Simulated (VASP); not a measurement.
# Mo4F in VASP: single point with PBEsol

Aim: the single point of Mo4F with PBEsol.

Program: VASP 6.6.1. These are calculated values, not measurements. Logs are shortened: lines on timing, memory, paths and dates and some standing lists are left out, and cuts for length are marked.

## Step 1: The cell of the first run

The cell holds a slab with vacuum, 5 atoms: a = 2.710 Å, b = 2.710 Å, c = 25.638 Å, α = 90.00°, β = 90.00°, γ = 109.47°.

## Step 2: Single point, PBEsol

INCAR reads:

```
SYSTEM = Mo4F
ALGO = Normal ; DIPOL = 0.5 0.5 0.498
EDIFF = 1E-7 ; ENCUT = 520
GGA = PS ; IDIPOL = 3
ISIF = 2 ; ISMEAR = 0
LASPH = .TRUE. ; LCHARG = .TRUE.
LDIPOL = .TRUE. ; LELF = .TRUE.
LREAL = .FALSE. ; LVACPOTAV = .TRUE.
LVHAR = .TRUE. ; LWAVE = .FALSE.
NBANDS = 40 ; NELM = 80
PREC = Accurate ; SIGMA = 0.1
```

KPOINTS reads:

```
k-points
0
G
  11 11 1
  0 0 0
```

POSCAR reads:

```
Mo4F
1.0
    2.7100592319      0.0000000000      0.0000000000
   -0.9033530773      2.5550683471      0.0000000000
    0.0000000000      0.0000000000     25.6382622909
Mo F
4 1
Direct
    0.5000000000      0.5000000000      0.3315357299
    0.0000000000      0.0000000000      0.4178424410
    0.5000000000      0.5000000000      0.5039567597
    0.0000000000      0.0000000000      0.5878974223
    0.5000000000      1.0000000000      0.6491624260
```

Potentials or basis: VASP PAW PBE potentials, release 64 (Mo_sv, F).

Run with:

```
cat potpaw_PBE.64/Mo_sv/POTCAR potpaw_PBE.64/F/POTCAR > POTCAR
mpirun -np 1 vasp_std > vasp.out
```

OUTCAR:

```text
SYSTEM = Mo4F
   EDIFF = 1E-7
   ENCUT = 520
   GGA = PS
   ISIF = 2
   ISMEAR = 0
   LASPH = .TRUE.
   LREAL = .FALSE.
   NELM = 80
   PREC = Accurate

 ion  position               nearest neighbor table
   1  0.500  0.500  0.332-   2 2.71   2 2.71   2 3.13   2 3.13
   2  0.000  0.000  0.418-   3 2.71   3 2.71   1 2.71   1 2.71   3 3.13   3 3.13   1 3.13   1 3.13

   3  0.500  0.500  0.504-   4 2.66   4 2.66   2 2.71   2 2.71   4 3.09   4 3.09   2 3.13   2 3.13

   4  0.000  0.000  0.588-   5 2.07   5 2.07   3 2.66   3 2.66   3 3.09   3 3.09
   5  0.500  0.000  0.649-   4 2.07   4 2.07

  LATTYP: Found a base centered orthorhombic cell.
 ALAT       =     3.1293068541
 B/A-ratio  =     1.4142135624
 C/A-ratio  =     8.1929524607

  Lattice vectors:

 A1 = (   2.7100592319,   0.0000000000,   0.0000000000)
 A2 = (  -0.9033530773,   2.5550683471,   0.0000000000)
 A3 = (   0.0000000000,   0.0000000000,  25.6382622909)

Analysis of symmetry for initial positions (statically):
=====================================================================
 Subroutine PRICEL returns:
 Original cell was already a primitive cell.

 Routine SETGRP: Setting up the symmetry group for a
 base centered orthorhombic supercell.

 Subroutine GETGRP returns: Found  2 space group operations
 (whereof  2 operations were pure point group operations)
 out of a pool of  8 trial point group operations.

The static configuration has the point symmetry C_2 .

Analysis of symmetry for dynamics (positions and initial velocities):
=====================================================================
 Subroutine PRICEL returns:
 Original cell was already a primitive cell.

 Routine SETGRP: Setting up the symmetry group for a
 base centered orthorhombic supercell.

 Subroutine GETGRP returns: Found  2 space group operations
 (whereof  2 operations were pure point group operations)
 out of a pool of  8 trial point group operations.

The dynamic configuration has the point symmetry C_2 .

 Subroutine INISYM returns: Found  2 space group operations
 (whereof  2 operations are pure point group operations),
 and found     1 'primitive' translations

----------------------------------------------------------------------------------------

                                     Primitive cell

  volume of cell :     177.5292

  direct lattice vectors                    reciprocal lattice vectors
     2.710059232  0.000000000  0.000000000     0.368995625  0.130459654  0.000000000
    -0.903353077  2.555068347  0.000000000     0.000000000  0.391378963  0.000000000
     0.000000000  0.000000000 25.638262291     0.000000000  0.000000000  0.039004204

  length of vectors
     2.710059232  2.710059232 25.638262291     0.391378963  0.391378963  0.039004204

  position of ions in fractional coordinates (direct lattice)
     0.500000000  0.500000000  0.331535730
     0.000000000  0.000000000  0.417842441
     0.500000000  0.500000000  0.503956760
     0.000000000  0.000000000  0.587897422
     0.500000000  0.000000000  0.649162426

  ion indices of the primitive-cell ions
   primitive index   ion index
                 1           1
                 2           2
                 3           3
                 4           4
                 5           5

----------------------------------------------------------------------------------------

 KPOINTS: k-points

Automatic generation of k-mesh.
 Grid dimensions read from file:
 generate k-points for:   11   11    1

 Generating k-lattice:

  Cartesian coordinates                     Fractional coordinates (reciprocal lattice)
     0.033545057  0.011859969  0.000000000     0.090909091 -0.000000000  0.000000000
     0.000000000  0.035579906  0.000000000     0.000000000  0.090909091  0.000000000
     0.000000000  0.000000000  0.039004204     0.000000000  0.000000000  1.000000000

  Length of vectors
     0.035579906  0.035579906  0.039004204

  Shift w.r.t. Gamma in fractional coordinates (k-lattice)
     0.000000000  0.000000000  0.000000000

 Subroutine IBZKPT returns following result:
 ===========================================

 Found     61 irreducible k-points:

 Following reciprocal coordinates:
            Coordinates               Weight
  0.000000  0.000000  0.000000      1.000000
  0.090909  0.000000  0.000000      2.000000
  0.000000  0.090909  0.000000      2.000000
  0.181818  0.000000  0.000000      2.000000
  0.000000  0.181818  0.000000      2.000000
  0.272727 -0.000000  0.000000      2.000000
[... 16 lines left out ...]
 -0.363636  0.090909  0.000000      2.000000
  0.090909 -0.363636  0.000000      2.000000
 [... further k-points ...]
   k-points           NKPTS =     61   k-points in BZ     NKDIM =     61   number of bands    NBANDS=     40
   number of dos      NEDOS =    301   number of ions     NIONS =      5
   total plane-waves  NPLWV =  76800
   dimension x,y,z NGX =    20 NGY =   20 NGZ =  192
   dimension x,y,z NGXF=    40 NGYF=   40 NGZF=  384
   ions per type =               4   1
   NGX,Y,Z   is equivalent  to a cutoff of  12.27, 12.27, 12.45 a.u.
   NGXF,Y,Z  is equivalent  to a cutoff of  24.54, 24.54, 24.90 a.u.
 SYSTEM =  Mo4F
   PREC   = accura    normal or accurate (medium, high low for compatibility)
   ISTART =      0    job   : 0-new  1-cont  2-samecut
   ICHARG =      2    charge: 1-file 2-atom 10-const
   ISPIN  =      1    spin polarized calculation?
   LNONCOLLINEAR =      F non collinear calculations
   LSORBIT =      F    spin-orbit coupling
   LASPH  =      T    aspherical Exc in radial PAW
   ENCUT  =  520.0 eV  38.22 Ry    6.18 a.u.   5.04  5.04 47.67*2*pi/ulx,y,z
   NELM   =     80;   NELMIN=  2; NELMDL= -5     # of ELM steps
   EDIFF  = 0.1E-06   stopping-criterion for ELM
   LREAL  =      F    real-space projection
   EDIFFG = 0.1E-05   stopping-criterion for IOM
   NSW    =      0    number of steps for IOM
   IBRION =     -1    ionic relax: 0-MD 1-quasi-New 2-CG
   NFREE  =      0    steps in history (QN), initial steepest desc. (CG)
   ISIF   =      2    stress and relaxation
   ISYM   =      2    0-nonsym 1-usesym 2-fastsym
   POTIM  = 0.5000    time-step for ionic-motion
   TEBEG  =    0.0;   TEEND  =   0.0 temperature during run
   PSTRESS=    0.0 pullay stress
   NELECT =      63.0000    total number of electrons
   NUPDOWN=      -1.0000    fix difference up-down
   EMIN   =  10.00;   EMAX   =-10.00  energy-range for DOS
   EFERMI =   0.00;   METHOD = LEGACY
   ISMEAR =     0;   SIGMA  =   0.10  broadening in eV -4-tet -1-fermi 0-gaus
   EFERMI_NEDOS =   21; number of points for ismear=-14 and -15
   IALGO  =     38    algorithm
   IMIX   =      4    mixing-type and parameters
     AMIX     =   0.40;   BMIX     =  1.00
     AMIX_MAG =   1.60;   BMIX_MAG =  1.00
  volume/ion in A,a.u.               =      35.51       239.61
  Fermi-wavevector in a.u.,A,eV,Ry     =   1.159040  2.190268 18.277706  1.343373
  Thomas-Fermi vector in A             =   2.295636
   LORBIT       =      0    0 simple, 1 ext, 2 COOP (PROOUT), +10 PAW based schemes
   GGA     = PS    functional components
   LHFCALC =     F    Hartree Fock is set to
   AEXX    =    0.0000 exact exchange contribution
   IVDW    =     0    specifies the selected vdW correction
   LEPSILON=     F    determine dielectric tensor
   LRPA    =     F    only Hartree local field effects (RPA)
 non-spin polarized calculation
 Gauss-broadening in eV      SIGMA  =   0.10
  energy-cutoff  :      520.00
  volume of cell :      177.53
 maximum number of plane-waves:      4832
   NGX = 11   NGY = 11   NGZ = 95

 dipolmoment           0.000000      0.000000     -0.048022 electrons x Angstroem

 number of electron      63.0000000 magnetization

 dipolmoment           0.000000      0.000000      0.066981 electrons x Angstroem

 Free energy of the ion-electron system (eV)
  ---------------------------------------------------
  ext. energy  EPLUGINS =         0.00000000
  ---------------------------------------------------
  free energy    TOTEN  =       -50.19457556 eV

  energy without entropy =      -50.17602370  energy(sigma->0) =      -50.18529963

 E-fermi :   1.1732     XC(G=0):  -5.8527

 val. band max:        1.1702305160   @ k =   0.1818   0.4545   0.0000
 cond. band min:       1.1756223283   @ k =  -0.3636   0.2727   0.0000
 fundamental gap:      0.0053918123
 Fermi energy:         1.1731917725

 k-point     1 :       0.0000    0.0000    0.0000
  band No.  band energies     occupation
      1     -60.2808      2.00000
      2     -59.9942      2.00000
      3     -59.8088      2.00000
      4     -59.7243      2.00000
      5     -34.8280      2.00000
      6     -34.4352      2.00000
[... 32 lines left out ...]
     39       2.9220      0.00000
     40       3.1023      0.00000

 k-point     2 :       0.0909    0.0000    0.0000
  band No.  band energies     occupation
      1     -60.2677      2.00000
      2     -59.9799      2.00000
      3     -59.7992      2.00000
      4     -59.7156      2.00000
      5     -34.7981      2.00000
      6     -34.4286      2.00000
[... 32 lines left out ...]
     39       2.9191      0.00000
     40       3.2713      0.00000

 k-point     3 :       0.0000    0.0909    0.0000
  band No.  band energies     occupation
      1     -60.2681      2.00000
      2     -59.9799      2.00000
      3     -59.7992      2.00000
      4     -59.7156      2.00000
      5     -34.8026      2.00000
      6     -34.4286      2.00000
[... 32 lines left out ...]
     39       2.8966      0.00000
     40       3.2406      0.00000

 k-point     4 :       0.1818    0.0000    0.0000
  band No.  band energies     occupation
      1     -60.2323      2.00000
      2     -59.9408      2.00000
      3     -59.7739      2.00000
      4     -59.6922      2.00000
      5     -34.7192      2.00000
      6     -34.4324      2.00000
[... 32 lines left out ...]
     39       2.9694      0.00000
     40       3.3965      0.00000
[... 772 lines left out ...]
     39       4.5656      0.00000
     40       5.0963      0.00000

 k-point    23 :      -0.3636    0.0909    0.0000
  band No.  band energies     occupation
      1     -60.1414      2.00000
      2     -59.8406      2.00000
      3     -59.7053      2.00000
      4     -59.6237      2.00000
      5     -34.8201      2.00000
      6     -34.6233      2.00000
[... 32 lines left out ...]
     39       4.1504      0.00000
     40       4.1954      0.00000

 k-point    24 :       0.0909   -0.3636    0.0000
  band No.  band energies     occupation
      1     -60.1456      2.00000
      2     -59.8406      2.00000
      3     -59.7054      2.00000
      4     -59.6237      2.00000
      5     -34.6980      2.00000
      6     -34.6300      2.00000
[... 32 lines left out ...]
     39       3.6607      0.00000
     40       4.2142      0.00000

 [... further k-points ...]
[... 5 lines left out ...]
  --------------------------------------------------------------------------------------
  -------------------------------------------------------------------------------------
  Total       -2.3504617     -1.1551460     -1.0533248     -0.0116114      0.0000000      0.0000000
  in kB      -21.2125984    -10.4250360     -9.5061141     -0.1047911      0.0000000      0.0000000
  external PRESSURE =     -13.7145828 kB  Pullay stress =       0.0000000 kB

 VOLUME and BASIS-vectors are now :
 -----------------------------------------------------------------------------
  energy-cutoff  :      520.00
  volume of cell :      177.53
      direct lattice vectors                 reciprocal lattice vectors
     2.710059232  0.000000000  0.000000000     0.368995625  0.130459654  0.000000000
    -0.903353077  2.555068347  0.000000000     0.000000000  0.391378963  0.000000000
     0.000000000  0.000000000 25.638262291     0.000000000  0.000000000  0.039004204

 POSITION                                       TOTAL-FORCE (eV/Angst)
 -----------------------------------------------------------------------------------
      0.90335      1.27753      8.50000         0.000000      0.000000      0.602367
      0.00000      0.00000     10.71275         0.000000      0.000000     -0.648971
      0.90335      1.27753     12.92058        -0.000000      0.000000     -0.002642
      0.00000      0.00000     15.07267         0.000000      0.000000     -0.044402
      1.35503      0.00000     16.64340         0.000000      0.000000      0.093647
 -----------------------------------------------------------------------------------
    total drift:                               -0.000000     -0.000000      0.001388

  FREE ENERGIE OF THE ION-ELECTRON SYSTEM (eV)
  ---------------------------------------------------
  free  energy   TOTEN  =       -50.1945755648 eV

  energy  without entropy=      -50.1760237030  energy(sigma->0) =      -50.18529963

 vacuum level on the upper side and lower side of the slab         7.609         5.859
```

Wall time 6.9 min (1 thread of Intel Xeon 6975P-C (Granite Rapids), shared host); peak memory 0.47 GiB.

What came out:

```
Free energy            : -50.1946 eV
Largest force          : 0.649 eV/Å
Band gap on the k mesh : zero (an odd number of electrons rules out a gap without spin polarisation)
```

Forces in eV/Å, atoms in the order of the input:
```
Mo   0.000  0.000  0.602
Mo   0.000  0.000 -0.649
Mo   0.000  0.000 -0.003
Mo   0.000  0.000 -0.044
F    0.000  0.000  0.094
```

Caveat: the PAW data sets were made with another functional, which shifts forces and pressure a little; an odd number of electrons without spin polarisation forces a metal; a magnetic or distorted state may lie lower.
